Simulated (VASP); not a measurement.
# LaMnO3: magnetic orders, part 3 of 4

Aim: compare collinear orders of LaMnO3. The start is a cell from a database of measured crystal structures.

VASP 6.6.1, plane waves and PAW; the level of theory is named at each step.

Still holding for the runs below: The magnetic state follows from one typed start and may not be the lowest.

So far, largest spin moment in the PAW sphere (μB): step 2 (magnetic order, 10 atoms, start order ferro) 3.91.

### Step 3. Magnetic order, 20 atoms, start order antiferro q=(0,0,1/2) (continued)

Level of this step: PBE, DFT+U (Mn d 4 eV), spin-polarised, from moments of both signs; plane waves and PAW (La, Mn_pv, O) (VASP).

Spin density in the ac plane at fractional y = 0.250, with atoms of La and O within 0.2 Å of it.

Values in e/Å³, 24 rows by 15 columns, each cell a mean:
```
 0.02  0.00 -0.01  0.00  0.00  0.00  0.00  0.00  0.00  0.00  0.00  0.00  0.03  0.06  0.06
 0.02  0.00 -0.01 -0.01  0.00  0.00  0.00  0.00  0.00  0.00  0.02  0.00  0.00  0.03  0.05
 0.01 -0.01 -0.01 -0.02  0.01  0.01  0.00  0.00  0.00  0.01  0.02  0.00 -0.02  0.00  0.01
 0.00  0.00 -0.01 -0.01  0.02  0.02  0.00 -0.03 -0.03 -0.01  0.02  0.02  0.00 -0.01  0.00
 0.00  0.00  0.00  0.00  0.01  0.01  0.00 -0.04 -0.07 -0.05 -0.02  0.00  0.01  0.00  0.00
 0.00  0.00  0.00  0.00  0.00  0.00  0.00 -0.02 -0.04 -0.05 -0.03 -0.01  0.00  0.00  0.00
 0.00  0.00  0.00  0.00  0.00  0.00  0.00  0.00  0.00  0.02  0.03  0.01  0.00  0.00  0.00
 0.00  0.00  0.00  0.00  0.00  0.00  0.00  0.00  0.00  0.04  0.19  0.12  0.01  0.00  0.00
 0.00  0.00  0.00  0.00  0.00  0.00  0.00  0.00  0.00 -0.02 -0.01  0.00 -0.04 -0.01  0.00
 0.00  0.00  0.00  0.00  0.00  0.00  0.00  0.00  0.00  0.00 -0.02 -0.02 -0.02 -0.01  0.00
 0.00  0.00  0.00  0.00  0.00  0.00  0.00  0.00  0.00  0.00  0.00  0.00  0.00  0.00  0.00
-0.01  0.00  0.00  0.00  0.00  0.00  0.00  0.00  0.00  0.00  0.00 -0.01 -0.03 -0.04 -0.02
-0.02  0.00  0.01  0.00  0.00  0.00  0.00  0.00  0.00  0.00  0.00  0.00 -0.03 -0.06 -0.05
-0.02  0.00  0.01  0.01  0.00  0.00  0.00  0.00  0.00  0.00 -0.02  0.00  0.00 -0.03 -0.05
-0.01  0.01  0.01  0.02 -0.01 -0.01  0.00  0.00  0.00 -0.01 -0.02  0.00  0.02  0.00 -0.01
 0.00  0.00  0.01  0.01 -0.02 -0.02  0.00  0.03  0.03  0.01 -0.02 -0.02  0.00  0.01  0.00
 0.00  0.00  0.00  0.00 -0.01 -0.01  0.00  0.04  0.07  0.05  0.02  0.00 -0.01  0.00  0.00
 0.00  0.00  0.00  0.00  0.00  0.00  0.00  0.02  0.04  0.05  0.03  0.01  0.00  0.00  0.00
 0.00  0.00  0.00  0.00  0.00  0.00  0.00  0.00  0.00 -0.02 -0.04 -0.01  0.00  0.00  0.00
 0.00  0.00  0.00  0.00  0.00  0.00  0.00  0.00  0.00 -0.04 -0.19 -0.12 -0.01  0.00  0.00
 0.00  0.00  0.00  0.00  0.00  0.00  0.00  0.00  0.00  0.02  0.02  0.01  0.04  0.01  0.00
 0.00  0.00  0.00  0.00  0.00  0.00  0.00  0.00  0.00  0.00  0.01  0.02  0.02  0.01  0.00
 0.00  0.00  0.00  0.00  0.00  0.00  0.00  0.00  0.00  0.00  0.00  0.00  0.00  0.00  0.00
 0.01  0.00  0.00  0.00  0.00  0.00  0.00  0.00  0.00  0.00  0.00  0.01  0.03  0.04  0.02
```
Columns run along a (5.4 Å), rows up along c (10.9 Å). Atoms in or near the plane, at fractional coordinates: La at (0.25, 0.12), La at (0.25, 0.62), O at (0.69, 0.40), O at (0.69, 0.90).

Valence density in the ac plane at fractional y = 0.250, with atoms of La and O within 0.2 Å of it. It is the smooth field of the valence electrons, not physical close to the nuclei.

Values in e/Å³, 24 rows by 15 columns, each cell a mean:
```
0.3 0.6 0.7 0.5 0.2 0.2 0.2 0.4 1.0 1.8 1.5 0.7 0.3 0.2 0.2
0.5 1.4 2.8 2.5 1.0 0.3 0.1 0.3 1.3 4.4 5.9 3.3 0.9 0.3 0.2
0.3 1.2 3.9 5.6 3.3 0.9 0.2 0.2 0.7 2.9 6.2 5.7 2.1 0.5 0.2
0.1 0.4 1.4 3.1 3.0 1.2 0.4 0.2 0.2 0.6 1.7 2.4 1.5 0.5 0.2
0.1 0.1 0.3 0.6 0.8 0.6 0.3 0.2 0.2 0.2 0.3 0.4 0.4 0.3 0.1
0.2 0.2 0.3 0.3 0.2 0.2 0.2 0.2 0.2 0.3 0.3 0.2 0.1 0.1 0.1
0.4 0.8 1.1 0.9 0.5 0.2 0.1 0.2 0.4 0.8 1.0 0.6 0.2 0.1 0.1
0.5 1.4 1.7 1.5 1.5 0.9 0.3 0.2 0.5 1.8 3.6 3.1 1.1 0.3 0.2
0.4 1.2 1.5 0.5 0.7 1.6 0.9 0.3 0.3 1.3 4.1 5.5 3.0 0.8 0.2
0.2 0.6 1.4 1.3 0.9 1.5 1.4 0.5 0.2 0.4 1.2 2.5 2.2 0.9 0.3
0.1 0.2 0.5 1.1 1.5 1.5 1.2 0.5 0.2 0.1 0.2 0.4 0.6 0.4 0.2
0.2 0.2 0.2 0.3 0.5 0.6 0.6 0.4 0.4 0.4 0.3 0.2 0.2 0.2 0.2
0.3 0.6 0.7 0.4 0.2 0.2 0.2 0.4 1.0 1.7 1.4 0.6 0.3 0.2 0.2
0.5 1.4 2.8 2.5 1.0 0.3 0.1 0.3 1.3 4.5 5.9 3.2 0.9 0.3 0.2
0.3 1.2 3.9 5.7 3.3 0.9 0.2 0.2 0.6 2.8 6.2 5.7 2.1 0.5 0.2
0.1 0.4 1.4 3.1 3.0 1.2 0.4 0.2 0.2 0.7 1.8 2.5 1.5 0.5 0.2
0.1 0.1 0.3 0.6 0.8 0.6 0.3 0.2 0.2 0.2 0.3 0.5 0.4 0.3 0.1
0.2 0.3 0.3 0.3 0.2 0.2 0.2 0.2 0.2 0.3 0.3 0.2 0.1 0.1 0.1
0.4 0.8 1.1 1.0 0.6 0.2 0.1 0.2 0.4 0.9 1.0 0.6 0.2 0.1 0.1
0.5 1.4 1.7 1.5 1.5 0.9 0.3 0.2 0.5 1.8 3.6 3.0 1.1 0.3 0.2
0.4 1.2 1.5 0.5 0.7 1.6 0.9 0.3 0.3 1.3 4.1 5.6 3.0 0.8 0.2
0.2 0.6 1.4 1.3 0.9 1.5 1.4 0.5 0.2 0.3 1.2 2.4 2.2 0.9 0.3
0.1 0.2 0.5 1.1 1.5 1.5 1.2 0.5 0.2 0.1 0.2 0.4 0.6 0.4 0.2
0.2 0.2 0.2 0.3 0.5 0.6 0.6 0.4 0.4 0.3 0.2 0.2 0.2 0.2 0.2
```
Columns run along a (5.4 Å), rows up along c (10.9 Å). Atoms in or near the plane, at fractional coordinates: La at (0.25, 0.12), La at (0.25, 0.62), O at (0.69, 0.40), O at (0.69, 0.90).

The largest moment at the end is 3.84 μB, and the moments of the cell sum to 0.00 μB.

### Step 4. Magnetic order, 10 atoms, start order antiferro

System of this step: LaMnO3. Symmetry: R-3c, No. 167, trigonal system. Conventional cell: a = 5.501 Å, b = 5.501 Å, c = 13.276 Å, α = 90.00°, β = 90.00°, γ = 120.00°. La has 12 O at 2.44 to 3.06 Å nearest. Nearest to Mn lie 6 O at 1.96 Å. Nearest to O lie 2 Mn at 1.96 Å and 4 La at 2.44 to 3.06 Å. Farther neighbours and most contacts between anions are not listed.

INCAR

```
SYSTEM = LaMnO3
PREC = Normal
ENCUT = 480
EDIFF = 1E-06
NELM = 150
ISMEAR = -1
SIGMA = 0.05
LREAL = .FALSE.
ALGO = Normal
GGA = PE
NBANDS = 52
ISPIN = 2
MAGMOM = 0 0 4.5 -4.5 0 0 0 0 0 0
LDAU = .TRUE.
LDAUTYPE = 2
LDAUL = -1 2 -1
LDAUU = 0 4 0
LDAUJ = 0 0 0
LDAUPRINT = 1
LASPH = .TRUE.
LMAXMIX = 6
AMIX = 0.2
BMIX = 1E-04
AMIX_MAG = 0.8
BMIX_MAG = 1E-04
LORBIT = 11
LWAVE = .FALSE.
LCHARG = .FALSE.
KPAR = 4
```

POSCAR

```
LaMnO3
1.0
    2.7504000000      1.5879441804      4.4253333333
   -2.7504000000      1.5879441804      4.4253333333
    0.0000000000     -3.1758883608      4.4253333333
La Mn O
2 2 6
Direct
    0.7500000000      0.7500000000      0.7500000000
    0.2500000000      0.2500000000      0.2500000000
    0.0000000000      0.0000000000      0.0000000000
    0.5000000000      0.5000000000      0.5000000000
    0.8067000000      0.6933000000      0.2500000000
    0.2500000000      0.8067000000      0.6933000000
    0.6933000000      0.2500000000      0.8067000000
    0.1933000000      0.3067000000      0.7500000000
    0.7500000000      0.1933000000      0.3067000000
    0.3067000000      0.7500000000      0.1933000000
```

KPOINTS

```
Automatic mesh
0
Gamma
8 8 8
0 0 0
```

The projector-augmented-wave data sets are La, Mn_pv and O (PBE family, release 64).

The run is started by

```sh
mpirun -np 4 vasp_std
```

Output:

```text
[... set-up lines as in an earlier step ...]
 entering main loop
       N       E                     dE             d eps       ncg     rms          rms(c)
DAV:   1     0.108318897084E+04    0.10832E+04   -0.36822E+04 16660   0.244E+03
DAV:   2     0.222438314285E+03   -0.86075E+03   -0.80428E+03 14536   0.532E+02
DAV:   3    -0.418280281831E+02   -0.26427E+03   -0.25368E+03 19292   0.244E+02
DAV:   4    -0.876842050102E+02   -0.45856E+02   -0.44528E+02 23684   0.103E+02
[...]
DAV:  16    -0.784650911063E+02   -0.28860E-05   -0.24739E-05 20824   0.295E-02    0.157E-02
DAV:  17    -0.784650884633E+02    0.26431E-05   -0.12819E-05 21360   0.268E-02    0.374E-03
DAV:  18    -0.784650883445E+02    0.11875E-06   -0.98594E-07 11448   0.818E-03
   1 F= -.78465088E+02 E0= -.78440950E+02  d E =-.482773E-01  mag=    -0.0000
```

Run time: 1.7 min. Hardware: 4 MPI ranks of Intel Xeon 6975P-C (Granite Rapids), shared host; peak memory 2.3 GiB; 6.9 min of CPU time.

From OUTCAR (step 4):

```text
  Total        8.0671500      8.0671500      7.5893155     -0.0000000      0.0000000      0.0000000
  in kB      111.4557260    111.4557260    104.8539651     -0.0000000      0.0000000      0.0000000
  external PRESSURE =     109.2551390 kB  Pullay stress =       0.0000000 kB

 POSITION                                       TOTAL-FORCE (eV/Angst)
 -----------------------------------------------------------------------------------
      0.00000      0.00000      9.95700         0.000000      0.000000     -0.000000
      0.00000      0.00000      3.31900         0.000000      0.000000     -0.000000
      0.00000      0.00000      0.00000         0.000000      0.000000     -0.000000
      0.00000      0.00000      6.63800         0.000000      0.000000     -0.000000
      0.31190      1.58794      7.74433         0.284069      0.000000      0.000000
     -1.53115     -0.52386      7.74433        -0.142034      0.246011     -0.000000
      1.21925     -1.06408      7.74433        -0.142034     -0.246011     -0.000000
     -0.31190     -1.58794      5.53167        -0.284069      0.000000      0.000000
      1.53115      0.52386      5.53167         0.142034     -0.246011     -0.000000
     -1.21925      1.06408      5.53167         0.142034      0.246011     -0.000000
 -----------------------------------------------------------------------------------
    total drift:                               -0.000000      0.000000      0.000000

  FREE ENERGIE OF THE ION-ELECTRON SYSTEM (eV)
  ---------------------------------------------------
  free  energy   TOTEN  =       -78.4650883445 eV

  energy  without entropy=      -78.4168110600  energy(sigma->0) =      -78.44094970

 magnetization (x)
# of ion       s       p       d       f       tot
--------------------------------------------------
    1        0.000   0.000   0.000   0.000   0.000
    2        0.000   0.000   0.000   0.000   0.000
    3        0.013   0.036   3.657   0.000   3.706
    4       -0.013  -0.036  -3.657   0.000  -3.706
    5        0.000   0.000   0.000   0.000   0.000
    6        0.000   0.000   0.000   0.000   0.000
    7        0.000   0.000   0.000   0.000   0.000
    8        0.000   0.000   0.000   0.000   0.000
    9        0.000   0.000   0.000   0.000   0.000
   10        0.000   0.000   0.000   0.000   0.000
--------------------------------------------------
tot          0.000   0.000   0.000   0.000   0.000

[... 2 parts as in an earlier step ...]

[... 1 further part left out ...]
[key lines of the parts left out:]
E-fermi :   9.2344
```

Spin moment in the PAW sphere by atom:

```
atom  spin moment in the PAW sphere (μB)
 La1                                0.00
 La2                                0.00
 Mn3                                3.71
 Mn4                               -3.71
  O5                                0.00
  O6                                0.00
  O7                                0.00
  O8                                0.00
  O9                                0.00
 O10                                0.00
```

The largest moment at the end is 3.71 μB, and the moments of the cell sum to 0.00 μB.

### Step 5. Magnetic order, 20 atoms, start order antiferro q=(1/2,1/2,1/2)

System of this step: LaMnO3. Symmetry: R-3c, No. 167, trigonal system. The conventional cell has a = 5.501 Å, b = 5.501 Å, c = 13.276 Å, α = 90.00°, β = 90.00°, γ = 120.00°. La has 12 O at 2.44 to 3.06 Å nearest. Nearest to Mn lie 6 O at 1.96 Å. Nearest to O lie 2 Mn at 1.96 Å and 4 La at 2.44 to 3.06 Å. Farther neighbours and most contacts between anions are not listed.

INCAR, as its differences from that of step 4:

```diff
@@ -7,8 +7,8 @@
 SIGMA = 0.05
-LREAL = .FALSE.
+LREAL = Auto
 ALGO = Normal
 GGA = PE
-NBANDS = 52
+NBANDS = 104
 ISPIN = 2
-MAGMOM = 0 0 4.5 -4.5 0 0 0 0 0 0
+MAGMOM = 0 0 0 0 4.5 -4.5 4.5 -4.5 0 0 0 0 0 0 0 0 0 0 0 0
 LDAU = .TRUE.
```

POSCAR

```
LaMnO3
1.0
    5.5008000000      3.1758883608      8.8506666666
    0.0000000000      3.1758883608      8.8506666666
    2.7504000000     -1.5879441804      8.8506666666
La Mn O
4 4 12
Direct
    0.6250000000      0.7500000000      0.7500000000
    0.1250000000      0.7500000000      0.7500000000
    0.8750000000      0.2500000000      0.2500000000
    0.3750000000      0.2500000000      0.2500000000
    0.0000000000      0.0000000000      0.0000000000
    0.5000000000      0.0000000000      0.0000000000
    0.7500000000      0.5000000000      0.5000000000
    0.2500000000      0.5000000000      0.5000000000
    0.9317000000      0.6933000000      0.2500000000
    0.4317000000      0.6933000000      0.2500000000
    0.3750000000      0.8067000000      0.6933000000
    0.8750000000      0.8067000000      0.6933000000
    0.8183000000      0.2500000000      0.8067000000
    0.3183000000      0.2500000000      0.8067000000
    0.5683000000      0.3067000000      0.7500000000
    0.0683000000      0.3067000000      0.7500000000
    0.1250000000      0.1933000000      0.3067000000
    0.6250000000      0.1933000000      0.3067000000
    0.6817000000      0.7500000000      0.1933000000
    0.1817000000      0.7500000000      0.1933000000
```

KPOINTS

```
Automatic mesh
0
Gamma
4 8 8
0 0 0
```

The run is started by

```sh
mpirun -np 4 vasp_std
```

Output:

```text
[banner, memory and clock lines left out]
running    4 mpi-ranks, on    1 nodes
[...]
LDA part: xc-table for (Slater+PW92), standard interpolation
 POSCAR, INCAR and KPOINTS ok, starting setup
[...]
entering main loop
       N       E                     dE             d eps       ncg     rms          rms(c)
DAV:   1     0.261148504053E+04    0.26115E+04   -0.66607E+04 17552   0.245E+03
DAV:   2     0.722362969419E+03   -0.18891E+04   -0.17619E+04 16288   0.668E+02
DAV:   3     0.674497272141E+02   -0.65491E+03   -0.61115E+03 17688   0.302E+02
DAV:   4    -0.146469458779E+03   -0.21392E+03   -0.20379E+03 24504   0.144E+02
[...]
DAV:  19    -0.158565682925E+03    0.23145E-04   -0.16407E-04 25432   0.666E-02    0.284E-02
DAV:  20    -0.158565679570E+03    0.33552E-05   -0.57968E-05 25576   0.301E-02    0.276E-02
DAV:  21    -0.158565680387E+03   -0.81685E-06   -0.77881E-06 18552   0.151E-02
   1 F= -.15856568E+03 E0= -.15856258E+03  d E =-.620264E-02  mag=    -0.0000
```

Elapsed: 18 min, on 4 MPI ranks; peak memory 4.6 GiB.

Parts of OUTCAR (step 5):

```text
  Total       16.4105803     16.4105803     15.2532623      0.0000000     -0.0000000      0.0000000
  in kB      113.3642696    113.3642696    105.3695186      0.0000000     -0.0000000      0.0000000
  external PRESSURE =     110.6993526 kB  Pullay stress =       0.0000000 kB

 POSITION                                       TOTAL-FORCE (eV/Angst)
 -----------------------------------------------------------------------------------
      5.50080      3.17589     18.80767         0.000000     -0.000000      0.000000
      2.75040      1.58794     14.38233         0.000000     -0.000000      0.000000
      5.50080      3.17589     12.16967         0.000000     -0.000000      0.000000
      2.75040      1.58794      7.74433         0.000000     -0.000000      0.000000
      0.00000      0.00000      0.00000         0.000000     -0.000000     -0.012397
      2.75040      1.58794      4.42533         0.000000     -0.000000     -0.012397
      5.50080      3.17589     15.48867         0.000000     -0.000000      0.012397
      2.75040      1.58794     11.06333         0.000000     -0.000000      0.012397
      5.81270      4.76383     16.59500         0.040565     -0.000000     -0.000000
      3.06230      3.17589     12.16967         0.040565     -0.000000     -0.000000
      3.96965      2.65203     16.59500        -0.020282      0.035130      0.000000
      6.72005      4.23997     21.02033        -0.020282      0.035130      0.000000
      6.72005      2.11181     16.59500        -0.020282     -0.035130      0.000000
      3.96965      0.52386     12.16967        -0.020282     -0.035130      0.000000
[...]
-----------------------------------------------------------------------------------
    total drift:                               -0.000001      0.000002     -0.000000

  FREE ENERGIE OF THE ION-ELECTRON SYSTEM (eV)
  ---------------------------------------------------
  free  energy   TOTEN  =      -158.5656803867 eV

  energy  without entropy=     -158.5594777438  energy(sigma->0) =     -158.56257907

 magnetization (x)
# of ion       s       p       d       f       tot
--------------------------------------------------
    1        0.000   0.000   0.000   0.000   0.000
    2        0.000   0.000   0.000   0.000   0.000
    3       -0.001  -0.000  -0.010  -0.004  -0.015
    4        0.001   0.000   0.010   0.004   0.015
    5        0.019   0.032   3.791   0.000   3.842
    6       -0.019  -0.032  -3.791   0.000  -3.842
    7        0.019   0.032   3.791   0.000   3.842
    8       -0.019  -0.032  -3.791   0.000  -3.842
    9        0.007  -0.056   0.000   0.000  -0.049
   10       -0.007   0.056   0.000   0.000   0.049
   11        0.007  -0.056   0.000   0.000  -0.049
   12       -0.007   0.056   0.000   0.000   0.049
   13        0.007  -0.056   0.000   0.000  -0.049
[...]
--------------------------------------------------
tot          0.000   0.000   0.000   0.000   0.000

[... 3 further parts left out ...]
[key lines of the parts left out:]
E-fermi :   9.1155
```

The largest moment at the end is 3.84 μB, and the moments of the cell sum to 0.00 μB.

[end of part 3 of 4]

[Lines on the potential files, build, host, timing and source positions are cut from VASP's logs without a mark.]

[Logs are printed without paths, hosts, clocks, repeated set-up lines and the standing remarks that a program may print on its own settings, such as how far it seeks lower states.]

[Hosts, paths, dates, database ids (printed as entryN), source tags and the programs' standing remarks are cut or masked in the printed files.]

[Runs that stopped without an error message from VASP are left out.]

[In band tables of VASP the shares of atoms and orbitals are scaled to a sum of 1 inside the atoms' spheres.]
